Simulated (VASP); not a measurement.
# CdSnAs2 (P1) in VASP: single point with r2SCAN

Aim: the single point of CdSnAs2 with r2SCAN.

Program: VASP 6.6.1. These are calculated values, not measurements. Logs are shortened: lines on timing, memory, paths and dates and some standing lists are left out, and cuts for length are marked.

**1. The cell of the first run**

The typed cell holds 4 atoms: a = 4.209 Å, b = 4.423 Å, c = 6.444 Å, α = 89.76°, β = 93.92°, γ = 89.50°.

**2. Single point, r2SCAN**

Input file POSCAR:

```
CdSnAs2
1.0
    4.2093940000      0.0000000000      0.0000000000
    0.0387904844      4.4224818837      0.0000000000
   -0.4405399224      0.0308786155      6.4284987680
Cd Sn As
1 1 2
Direct
    0.0105400000      0.9814400000      0.9881800000
    0.5022500000      0.5045700000      0.4980900000
    0.0061300000      0.5037400000      0.2332400000
    0.4871800000      0.9816400000      0.7452000000
```

Input file INCAR.step1:

```
ALGO = Normal
EDIFF = 1E-5
ENCUT = 550
GGA = PE
GGA_COMPAT = False
ISMEAR = 0
LASPH = True
LCHARG = False
LREAL = False
LWAVE = True
NBANDS = 26
NELM = 120
PREC = Accurate
SIGMA = 0.01
```

Input file INCAR.step2:

```
ALGO = Normal
EDIFF = 1E-6
ENCUT = 550
GGA_COMPAT = False
ISIF = 2
ISMEAR = 0
ISTART = 1
LASPH = True
LCHARG = False
LMIXTAU = True
LREAL = False
LWAVE = False
METAGGA = R2SCAN
NBANDS = 26
NELM = 120
PREC = Accurate
SIGMA = 0.01
```

Input file KPOINTS:

```
k-points
0
Gamma
  3 3 2
```

Potentials or basis: VASP PAW PBE potentials, release 64 (Cd, Sn_d, As).

On the command line:

```
cat potpaw_PBE.64/Cd/POTCAR potpaw_PBE.64/Sn_d/POTCAR potpaw_PBE.64/As/POTCAR > POTCAR
cp INCAR.step1 INCAR
mpirun -np 1 vasp_std > vasp.out
cp INCAR.step2 INCAR
mpirun -np 1 vasp_std > vasp.out
```

OUTCAR:

```text
EDIFF = 1E-6
   ENCUT = 550
   ISIF = 2
   ISMEAR = 0
   ISTART = 1
   LASPH = True
   LREAL = False
   METAGGA = R2SCAN
   NELM = 120
   PREC = Accurate

 ion  position               nearest neighbor table
   1  0.011  0.981  0.988-   4 2.61   4 2.63   3 2.63   3 2.80
   2  0.502  0.505  0.498-   3 2.61   4 2.65   4 2.81   3 2.81
   3  0.006  0.504  0.233-   2 2.61   1 2.63   1 2.80   2 2.81
   4  0.487  0.982  0.745-   1 2.61   1 2.63   2 2.65   2 2.81

  LATTYP: Found a triclinic cell.
 ALAT       =     4.2093940000
 B/A-ratio  =     1.8848330669
 C/A-ratio  =     1.0506623994
 COS(alpha) =     0.0012486148
 COS(beta)  =     0.0087708652
 COS(gamma) =     0.5860765050

  Lattice vectors:

 A1 = (   4.2093940000,   0.0000000000,   0.0000000000)
 A2 = (   4.6499339224,  -0.0308786155,  -6.4284987680)
 A3 = (   0.0387904844,   4.4224818837,   0.0000000000)

Analysis of symmetry for initial positions (statically):
=====================================================================
 Subroutine PRICEL returns:
 Original cell was already a primitive cell.

 Routine SETGRP: Setting up the symmetry group for a
 triclinic supercell.

 Subroutine GETGRP returns: Found  1 space group operations
 (whereof  1 operations were pure point group operations)
 out of a pool of  2 trial point group operations.

The static configuration has the point symmetry C_1 .

Analysis of symmetry for dynamics (positions and initial velocities):
=====================================================================
 Subroutine PRICEL returns:
 Original cell was already a primitive cell.

 Routine SETGRP: Setting up the symmetry group for a
 triclinic supercell.

 Subroutine GETGRP returns: Found  1 space group operations
 (whereof  1 operations were pure point group operations)
 out of a pool of  2 trial point group operations.

The dynamic configuration has the point symmetry C_1 .

 Subroutine INISYM returns: Found  1 space group operations
 (whereof  1 operations are pure point group operations),
 and found     1 'primitive' translations

----------------------------------------------------------------------------------------

                                     Primitive cell

  volume of cell :     119.6727

  direct lattice vectors                    reciprocal lattice vectors
     4.209394000  0.000000000  0.000000000     0.237563887 -0.002083721  0.016290074
     0.038790484  4.422481884  0.000000000     0.000000000  0.226117376 -0.001086131
    -0.440539922  0.030878616  6.428498768     0.000000000  0.000000000  0.155557314

  length of vectors
     4.209394000  4.422652000  6.443650000     0.238130865  0.226119985  0.155557314

  position of ions in fractional coordinates (direct lattice)
     0.010540000  0.981440000  0.988180000
     0.502250000  0.504570000  0.498090000
     0.006130000  0.503740000  0.233240000
     0.487180000  0.981640000  0.745200000

  ion indices of the primitive-cell ions
   primitive index   ion index
                 1           1
                 2           2
                 3           3
                 4           4

----------------------------------------------------------------------------------------

 KPOINTS: k-points

Automatic generation of k-mesh.
 Grid dimensions read from file:
 generate k-points for:    3    3    2

 Generating k-lattice:

  Cartesian coordinates                     Fractional coordinates (reciprocal lattice)
     0.079187962 -0.000694574  0.005430025     0.333333333  0.000000000  0.000000000
     0.000000000  0.075372459 -0.000362044     0.000000000  0.333333333  0.000000000
     0.000000000  0.000000000  0.077778657     0.000000000  0.000000000  0.500000000

  Length of vectors
     0.079376955  0.075373328  0.077778657

  Shift w.r.t. Gamma in fractional coordinates (k-lattice)
     0.000000000  0.000000000  0.000000000

 Subroutine IBZKPT returns following result:
 ===========================================

 Found     10 irreducible k-points:

 Following reciprocal coordinates:
            Coordinates               Weight
  0.000000  0.000000  0.000000      1.000000
  0.333333  0.000000 -0.000000      2.000000
  0.000000  0.333333  0.000000      2.000000
  0.333333  0.333333  0.000000      2.000000
 -0.333333  0.333333  0.000000      2.000000
  0.000000  0.000000  0.500000      1.000000
  0.333333  0.000000  0.500000      2.000000
  0.000000  0.333333  0.500000      2.000000
  0.333333  0.333333  0.500000      2.000000
 -0.333333  0.333333  0.500000      2.000000
   k-points           NKPTS =     10   k-points in BZ     NKDIM =     10   number of bands    NBANDS=     26
   number of dos      NEDOS =    301   number of ions     NIONS =      4
   total plane-waves  NPLWV =  57600
   dimension x,y,z NGX =    32 NGY =   36 NGZ =   50
   dimension x,y,z NGXF=    64 NGYF=   72 NGZF=  100
   ions per type =               1   1   2
   NGX,Y,Z   is equivalent  to a cutoff of  12.64, 13.53, 12.90 a.u.
   NGXF,Y,Z  is equivalent  to a cutoff of  25.28, 27.06, 25.80 a.u.
 SYSTEM =  unknown system
   PREC   = accura    normal or accurate (medium, high low for compatibility)
   ISTART =      1    job   : 0-new  1-cont  2-samecut
   ICHARG =      0    charge: 1-file 2-atom 10-const
   ISPIN  =      1    spin polarized calculation?
   LNONCOLLINEAR =      F non collinear calculations
   LSORBIT =      F    spin-orbit coupling
   LASPH  =      T    aspherical Exc in radial PAW
   ENCUT  =  550.0 eV  40.42 Ry    6.36 a.u.   8.05  8.46 12.32*2*pi/ulx,y,z
   NELM   =    120;   NELMIN=  2; NELMDL=  0     # of ELM steps
   EDIFF  = 0.1E-05   stopping-criterion for ELM
   LREAL  =      F    real-space projection
   EDIFFG = 0.1E-04   stopping-criterion for IOM
   NSW    =      0    number of steps for IOM
   IBRION =     -1    ionic relax: 0-MD 1-quasi-New 2-CG
   NFREE  =      0    steps in history (QN), initial steepest desc. (CG)
   ISIF   =      2    stress and relaxation
   ISYM   =      2    0-nonsym 1-usesym 2-fastsym
   POTIM  = 0.5000    time-step for ionic-motion
   TEBEG  =    0.0;   TEEND  =   0.0 temperature during run
   PSTRESS=    0.0 pullay stress
   NELECT =      36.0000    total number of electrons
   NUPDOWN=      -1.0000    fix difference up-down
   EMIN   =  10.00;   EMAX   =-10.00  energy-range for DOS
   EFERMI =   0.00;   METHOD = LEGACY
   ISMEAR =     0;   SIGMA  =   0.01  broadening in eV -4-tet -1-fermi 0-gaus
   EFERMI_NEDOS =   21; number of points for ismear=-14 and -15
   IALGO  =     38    algorithm
   IMIX   =      4    mixing-type and parameters
     AMIX     =   0.40;   BMIX     =  1.00
     AMIX_MAG =   1.60;   BMIX_MAG =  1.00
  volume/ion in A,a.u.               =      29.92       201.90
  Fermi-wavevector in a.u.,A,eV,Ry     =   1.096926  2.072889 16.371159  1.203246
  Thomas-Fermi vector in A             =   2.233277
   LORBIT       =      0    0 simple, 1 ext, 2 COOP (PROOUT), +10 PAW based schemes
   METAGGA = R2SCAN    functional components
   LHFCALC =     F    Hartree Fock is set to
   AEXX    =    0.0000 exact exchange contribution
   IVDW    =     0    specifies the selected vdW correction
   LEPSILON=     F    determine dielectric tensor
   LRPA    =     F    only Hartree local field effects (RPA)
 non-spin polarized calculation
 Gauss-broadening in eV      SIGMA  =   0.01
  energy-cutoff  :      550.00
  volume of cell :      119.67
 maximum number of plane-waves:      3520
   NGX = 17   NGY = 17   NGZ = 25

 number of electron      35.9999996 magnetization

 Free energy of the ion-electron system (eV)
  ---------------------------------------------------
  ext. energy  EPLUGINS =         0.00000000
  ---------------------------------------------------
  free energy    TOTEN  =       -74.47523486 eV

  energy without entropy =      -74.47523486  energy(sigma->0) =      -74.47523486

 E-fermi :   2.7290     XC(G=0):  -9.3246

 val. band max:        2.6793603518   @ k =   0.0000   0.0000   0.0000
 cond. band min:       2.8918736843   @ k =   0.0000   0.0000   0.0000
 fundamental gap:      0.2125133325
 Fermi energy:         2.7289934977

 k-point     1 :       0.0000    0.0000    0.0000
  band No.  band energies     occupation
      1     -19.6224      2.00000
      2     -19.6083      2.00000
      3     -19.6032      2.00000
      4     -19.5821      2.00000
      5     -19.5520      2.00000
      6      -9.5389      2.00000
[... 18 lines left out ...]
     25      10.1405      0.00000
     26      11.3438      0.00000

 k-point     2 :       0.3333    0.0000   -0.0000
  band No.  band energies     occupation
      1     -19.6260      2.00000
      2     -19.6086      2.00000
      3     -19.5982      2.00000
      4     -19.5760      2.00000
      5     -19.5554      2.00000
      6      -9.0552      2.00000
[... 18 lines left out ...]
     25       9.6296      0.00000
     26       9.8455      0.00000

 k-point     3 :       0.0000    0.3333    0.0000
  band No.  band energies     occupation
      1     -19.6192      2.00000
      2     -19.6135      2.00000
      3     -19.5986      2.00000
      4     -19.5799      2.00000
      5     -19.5540      2.00000
      6      -9.0582      2.00000
[... 18 lines left out ...]
     25       9.4724      0.00000
     26       9.9496      0.00000

 k-point     4 :       0.3333    0.3333    0.0000
  band No.  band energies     occupation
      1     -19.6246      2.00000
      2     -19.6151      2.00000
      3     -19.5882      2.00000
      4     -19.5756      2.00000
      5     -19.5577      2.00000
      6      -8.6193      2.00000
[... 18 lines left out ...]
     25      10.0139      0.00000
     26      10.4224      0.00000

 k-point     5 :      -0.3333    0.3333    0.0000
  band No.  band energies     occupation
      1     -19.6246      2.00000
      2     -19.6151      2.00000
      3     -19.5882      2.00000
      4     -19.5756      2.00000
      5     -19.5577      2.00000
      6      -8.6139      2.00000
[... 18 lines left out ...]
     25       9.9619      0.00000
     26      10.6285      0.00000

 k-point     6 :       0.0000    0.0000    0.5000
  band No.  band energies     occupation
      1     -19.6224      2.00000
      2     -19.6083      2.00000
      3     -19.6033      2.00000
      4     -19.5821      2.00000
      5     -19.5520      2.00000
      6      -9.3023      2.00000
[... 18 lines left out ...]
     25       9.2216      0.00000
     26       9.3863      0.00000

 k-point     7 :       0.3333    0.0000    0.5000
  band No.  band energies     occupation
      1     -19.6261      2.00000
      2     -19.6086      2.00000
      3     -19.5982      2.00000
      4     -19.5759      2.00000
      5     -19.5554      2.00000
      6      -8.9611      2.00000
[... 18 lines left out ...]
     25       9.2579      0.00000
     26       9.6848      0.00000

 k-point     8 :       0.0000    0.3333    0.5000
  band No.  band energies     occupation
      1     -19.6192      2.00000
      2     -19.6135      2.00000
      3     -19.5986      2.00000
      4     -19.5798      2.00000
      5     -19.5540      2.00000
      6      -8.9209      2.00000
[... 18 lines left out ...]
     25       9.1555      0.00000
     26       9.4845      0.00000

 k-point     9 :       0.3333    0.3333    0.5000
  band No.  band energies     occupation
      1     -19.6247      2.00000
      2     -19.6151      2.00000
      3     -19.5882      2.00000
      4     -19.5755      2.00000
      5     -19.5577      2.00000
      6      -8.5633      2.00000
[... 18 lines left out ...]
     25       8.8714      0.00000
     26      10.4139      0.00000

 k-point    10 :      -0.3333    0.3333    0.5000
  band No.  band energies     occupation
      1     -19.6247      2.00000
      2     -19.6151      2.00000
      3     -19.5882      2.00000
      4     -19.5755      2.00000
      5     -19.5577      2.00000
      6      -8.5584      2.00000
[... 18 lines left out ...]
     25       8.8543      0.00000
     26      10.3350      0.00000

------------------------ aborting loop because EDIFF is reached ----------------------------------------

  FORCE on cell =-STRESS in cart. coord.  units (eV):
  Direction    XX          YY          ZZ          XY          YZ          ZX
  --------------------------------------------------------------------------------------
  -------------------------------------------------------------------------------------
  Total        0.7980521     -1.7495401     -2.6437790     -0.0922287     -0.0052998      1.9809544
  in kB       10.6843136    -23.4228249    -35.3948872     -1.2347564     -0.0709538     26.5209980
  external PRESSURE =     -16.0444662 kB  Pullay stress =       0.0000000 kB

 VOLUME and BASIS-vectors are now :
 -----------------------------------------------------------------------------
  energy-cutoff  :      550.00
  volume of cell :      119.67
      direct lattice vectors                 reciprocal lattice vectors
     4.209394000  0.000000000  0.000000000     0.237563887 -0.002083721  0.016290074
     0.038790484  4.422481884  0.000000000     0.000000000  0.226117376 -0.001086131
    -0.440539922  0.030878616  6.428498768     0.000000000  0.000000000  0.155557314

 POSITION                                       TOTAL-FORCE (eV/Angst)
 -----------------------------------------------------------------------------------
     -0.35290      4.37091      6.35251        -0.108136      0.389392      0.450401
      1.91431      2.24683      3.20197         0.473860     -0.452750     -0.162128
     -0.05741      2.23498      1.49938        -0.590794     -0.471128      0.271884
      1.76052      4.36430      4.79052         0.225070      0.534486     -0.560157
 -----------------------------------------------------------------------------------
    total drift:                                0.001520      0.000926     -0.001410

  FREE ENERGIE OF THE ION-ELECTRON SYSTEM (eV)
  ---------------------------------------------------
  free  energy   TOTEN  =       -74.4752348570 eV

  energy  without entropy=      -74.4752348570  energy(sigma->0) =      -74.47523486
```

It took 99 s on 1 thread of Intel Xeon 8481C, shared host; peak memory 0.25 GiB.

What came out:

```yaml
Free_energy: -74.4752 eV
Pressure: -1.6 GPa
Largest_force: 0.806 eV/Å
Band_gap_on_the_k_mesh: 0.21 eV
```

Forces in eV/Å, atoms in the order of the input:
```
Cd  -0.108  0.389  0.450
Sn   0.474 -0.453 -0.162
As  -0.591 -0.471  0.272
As   0.225  0.534 -0.560
```

Levels at points of the mesh, in eV from the valence-band top:
```
           k point  band 15  band 16  band 17  band 18  band 19  band 20  band 21  band 22
(0.00, 0.00, 0.00)    -2.11    -0.73    -0.36     0.00     0.21     1.47     2.80     3.47
(0.00, 0.00, 0.50)    -2.18    -1.65    -0.94    -0.71     1.25     1.92     3.47     3.89
```

Caveat: the k points lie up to 0.50 Å⁻¹ apart; semilocal functionals underestimate gaps, and a narrow one can read as zero; the PAW data sets were made with another functional, which shifts forces and pressure a little; spin-orbit coupling is left out, which moves the levels of the heavy elements. A k mesh can miss the band edges.
